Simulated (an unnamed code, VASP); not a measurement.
# SnS2 (Berndtite-2T) in two plane-wave programs, part 2 of 2

Aim: how closely do two programs agree when they are given the same cell, functional and k mesh? The structure shown is the start of the unnamed-code relaxation below; VASP solves that cell, so the two are compared at the walk's first step.

VASP 6.6.1 and the unnamed code.

So far. Step 3 (VASP: single point, PBE with D3(BJ), start cell, pair 1): The run ends at a pressure of 5.30 GPa, with forces up to 0.14 eV/Å.

### 6. VASP: single point, PBE with D3(BJ), start cell, pair 2

Level of this step: PBE with D3(BJ); plane waves and PAW (S, Sn_d) (VASP).

The same cell, functional, mesh and smearing now go to VASP, with its own data sets.

INCAR reads:

```
SYSTEM = SnS2
PREC = Accurate
ENCUT = 400
EDIFF = 1E-06
NELM = 120
ISMEAR = 0
SIGMA = 0.02
LREAL = .FALSE.
ALGO = Normal
GGA = PE
IVDW = 12
NBANDS = 19
LORBIT = 11
LWAVE = .FALSE.
LCHARG = .FALSE.
ISIF = 2
LASPH = .TRUE.
GGA_COMPAT = .FALSE.
EFERMI = MIDGAP
KPAR = 2
```

POSCAR reads:

```
SnS2
1.0
    3.5594560000      0.0000000000      0.0000000000
   -1.7797280000      3.0825800000      0.0000000000
    0.0000000000      0.0000000000      5.9046710000
S Sn
2 1
Direct
    0.3333332793      0.6666665585      0.2547161391
    0.6666667207      0.3333334415      0.7452838609
    0.0000000000      0.0000000000      0.0000000000
```

KPOINTS reads:

```
Automatic mesh
0
Gamma
12 12 8
0 0 0
```

The projector-augmented-wave data sets are S and Sn_d (PBE family, release 64).

On the command line:

```
$ mpirun -np 2 vasp_std
```

Numbers of over 12 decimals in the logs are rounded to 6 here.

Output:

```text
[... set-up lines as in an earlier step ...]
 entering main loop
       N       E                     dE             d eps       ncg     rms          rms(c)
DAV:   1     0.190085684354E+03    0.19009E+03   -0.10904E+04  5076   0.140E+03
DAV:   2     0.695678260855E+01   -0.18313E+03   -0.17683E+03  5447   0.360E+02
DAV:   3    -0.128636531181E+02   -0.19820E+02   -0.19387E+02  6128   0.111E+02
DAV:   4    -0.135243814579E+02   -0.66073E+00   -0.65932E+00  6206   0.210E+01
[...]
DAV:  12    -0.130478141709E+02   -0.27983E-05   -0.36326E-06  6392   0.143E-02    0.173E-02
DAV:  13    -0.130478155596E+02   -0.13887E-05   -0.27410E-06  4671   0.126E-02    0.355E-03
DAV:  14    -0.130478155820E+02   -0.22431E-07   -0.94063E-08  3497   0.239E-03
   1 F= -.14078132E+02 E0= -.14078132E+02  d E =0.000000E+00
```

From OUTCAR (step 6):

```text
 Edisp (eV)   -1.03032

  Total       2.17510     2.17511     0.43707     0.00000     0.00000     0.00000
  in kB      53.78944    53.78946    10.80868     0.00000     0.00000     0.00000
  external pressure =       39.46 kB  Pullay stress =        0.00 kB

 POSITION                                       TOTAL-FORCE (eV/Angst)
 -----------------------------------------------------------------------------------
      0.00000      2.05505      1.50401         0.000000      0.000000      0.136029
      1.77973      1.02753      4.40066         0.000000     -0.000000     -0.136029
      0.00000      0.00000      0.00000        -0.000000      0.000000      0.000000
 -----------------------------------------------------------------------------------
    total drift:                               -0.000000     -0.000000      0.000000

  FREE ENERGIE OF THE ION-ELECTRON SYSTEM (eV)
  ---------------------------------------------------
  free  energy   TOTEN  =       -14.0781315529 eV

  energy  without entropy=      -14.0781315529  energy(sigma->0) =      -14.07813155

[... 1 part as in an earlier step ...]

[... 2 further parts left out ...]
[key lines of the parts left out:]
E-fermi :   5.9636
```

The run ends at a pressure of 3.95 GPa, with forces up to 0.14 eV/Å.

### 7. Differences

Forces (eV/Å; atoms numbered as in POSCAR):

| atom | unnamed code x, y, z | VASP x, y, z |
| --- | --- | --- |
| S1 | 0.000, 0.000, 0.144 | 0.000, 0.000, 0.136 |
| S2 | 0.000, 0.000, -0.144 | 0.000, 0.000, -0.136 |
| Sn3 | 0.000, 0.000, 0.000 | 0.000, 0.000, 0.000 |

The forces differ by 4.0 meV/Å r.m.s., which is 6.2 % of the r.m.s. force of 0.064 eV/Å (both taken over all components).

### 8. The unnamed code: relaxation, PBE with D3(BJ)

The two programs are compared at the cell with which this relaxation starts, whose forces are those of its first step. The cell compared in this pair holds 66.37 Å³, against 64.79 Å³ for the pair before.

The structure compared here is the start of the unnamed-code relaxation; VASP solves that cell, so the two are compared at the walk's first step.

input.yaml reads:

```yaml
crystal:
  lattice:
    - [3.6328472369, 0.0, 0.0]
    - [-1.8164236185, 3.1461379952, 0.0]
    - [0.0, 0.0, 5.8066488623]
  atoms:
    - { symbol: S, position: [0.3333333333, 0.6666666667, 0.2545807223] }
    - { symbol: S, position: [0.6666666667, 0.3333333333, 0.7454192777] }
    - { symbol: Sn, position: [0.0, 0.0, 0.0] }
kpoints:
  mp_grid: { grid: [12, 12, 8] }
hamiltonian:
  xc: pbe
  dispersion: d3bj
  pseudopotentials: { kind: paw, paw: { folder: soft_1 } }
scf:
  occupations: { method: gaussian, width: 0.02 }
output:
  forces: true
  stress: true
  eigenvalues: true
relax:
  adjacent_minimum: "off"
  f_tol: 0.001
  max_steps: 60
  cell: { stress_tol: 0.01, fix: [a, b, gamma] }
```

On the command line:

```
$ dft run input.yaml --threads 4 --pin off --max-ram 10240MiB --backend cpu --events-out ev --progress --plain --runs-dir out
```

Output:

```text
[...]
Crystal: 3 atoms, lattice volume = 66.367 Å³
Basis set: ecut = 420 eV, 1279 PW (Γ), exchange–correlation on 50×50×80 points (8 copies of the dense FFT grid, shifted against one another)
Bands: 17, of which v1, the nominal top of the filled ones, is band 13 counted from 1 (12 counted from 0)
Symmetry: 12 space group operations
[...]
k-points: 131 of 1152
[...]
--- Relaxed structure (5 steps of the walk, 4 accepted, 1 SCFs on fresh bases) ---
[...]
cell:  # Å, volume = 66.9373 Å³
    - [3.632847, 2.8867496763820143e-11, 1.0008935342965366e-18]
    - [-1.816424, 3.146138, 0]
    - [1.5998022826747994e-18, 9.236462785524753e-19, 5.856566]
  atoms:
    - { symbol: S, position: [0.333333, 0.666667, 0.254620] }
    - { symbol: S, position: [0.666667, 0.333333, 0.745380] }
    - { symbol: Sn, position: [0, 0, 0] }
[key lines of the parts left out:]
SCF converged after 6 iterations
Free energy (F): -7830.471254 eV
Fermi energy:    7.463318 eV
P = ⅓ Tr σ = 1.0174 GPa (10.174 kbar)
```

Run time: 11 s. Hardware: 4 threads of Arm Neoverse V2, shared host; peak memory 0.45 GiB.

### 9. VASP: single point, PBE with D3(BJ), start cell, pair 3

The same cell, functional, mesh and smearing now go to VASP, with its own data sets.

INCAR is that of step 6.

POSCAR reads:

```
SnS2
1.0
    3.6328470000      0.0000000000      0.0000000000
   -1.8164240000      3.1461380000      0.0000000000
    0.0000000000      0.0000000000      5.8066490000
S Sn
2 1
Direct
    0.3333333721      0.6666665607      0.2545807401
    0.6666669032      0.3333334393      0.7454192599
    0.0000000000      0.0000000000      0.0000000000
```

KPOINTS is that of step 6.

On the command line:

```
$ mpirun -np 2 vasp_std
```

Output:

```text
[... set-up lines as in an earlier step ...]
 entering main loop
       N       E                     dE             d eps       ncg     rms          rms(c)
DAV:   1     0.190237683121E+03    0.19024E+03   -0.10904E+04  5095   0.139E+03
DAV:   2     0.702793237685E+01   -0.18321E+03   -0.17697E+03  5486   0.364E+02
DAV:   3    -0.129461299143E+02   -0.19974E+02   -0.19538E+02  6088   0.111E+02
DAV:   4    -0.136064571157E+02   -0.66033E+00   -0.65899E+00  6090   0.215E+01
[...]
DAV:  10    -0.131258938688E+02    0.11353E-04   -0.38540E-04  6556   0.141E-01    0.766E-02
DAV:  11    -0.131259441053E+02   -0.50237E-04   -0.74827E-05  5435   0.540E-02    0.202E-02
DAV:  12    -0.131259447695E+02   -0.66413E-06   -0.34790E-06  6410   0.133E-02
   1 F= -.14131140E+02 E0= -.14131140E+02  d E =0.000000E+00
```

From OUTCAR (step 9):

```text
 Edisp (eV)   -1.00520

  Total       0.78631     0.78631     0.42643    -0.00000    -0.00000     0.00000
  in kB      18.98259    18.98260    10.29465    -0.00000    -0.00000     0.00000
  external pressure =       16.09 kB  Pullay stress =        0.00 kB

 POSITION                                       TOTAL-FORCE (eV/Angst)
 -----------------------------------------------------------------------------------
     -0.00000      2.09742      1.47826        -0.000000     -0.000000      0.126467
      1.81642      1.04871      4.32839         0.000000      0.000000     -0.126467
      0.00000      0.00000      0.00000         0.000000      0.000000      0.000000
 -----------------------------------------------------------------------------------
    total drift:                               -0.000508     -0.000000     -0.000000

  FREE ENERGIE OF THE ION-ELECTRON SYSTEM (eV)
  ---------------------------------------------------
  free  energy   TOTEN  =       -14.1311398925 eV

  energy  without entropy=      -14.1311398925  energy(sigma->0) =      -14.13113989

[... 1 part as in an earlier step ...]

[... 2 further parts left out ...]
[key lines of the parts left out:]
E-fermi :   5.7065
```

The run ends at a pressure of 1.61 GPa, with forces up to 0.13 eV/Å.

### 10. Differences

Forces (eV/Å; atoms numbered as in POSCAR):

| atom | unnamed code x, y, z | VASP x, y, z |
| --- | --- | --- |
| S1 | 0.000, 0.000, 0.133 | 0.000, 0.000, 0.126 |
| S2 | 0.000, 0.000, -0.133 | 0.000, 0.000, -0.126 |
| Sn3 | 0.000, 0.000, 0.000 | 0.000, 0.000, 0.000 |

The forces differ by 3.3 meV/Å r.m.s., which is 5.5 % of the r.m.s. force of 0.060 eV/Å (both taken over all components).

### 11. Outcome

```
r.m.s. force difference (single point, PBE with D3(BJ), start cell, pair 1) : 4.5 meV/Å
r.m.s. force difference (single point, PBE with D3(BJ), start cell, pair 2) : 4.0 meV/Å
r.m.s. force difference (single point, PBE with D3(BJ), start cell, pair 3) : 3.3 meV/Å
```

**Reading.** The r.m.s. force difference is 4.5 meV/Å (single point, PBE with D3(BJ), start cell, pair 1), within the 12 meV/Å picked in this series as the mark of a large difference. 10 further pairs of this series are not shown here. Such differences can come from data sets, numerical settings and the points named under the comparisons, not from the functional's error against experiment.

[Lines on the potential files, build, host, timing and source positions are cut from VASP's logs without a mark.]

[Logs are printed without paths, hosts, clocks, repeated set-up lines and the standing remarks that a program may print on its own settings, such as how far it seeks lower states.]

[Hosts, paths, dates, database ids (printed as entryN), source tags and the programs' standing remarks are cut or masked in the printed files.]

[VASP runs that did not converge can be left out without a line of their own.]
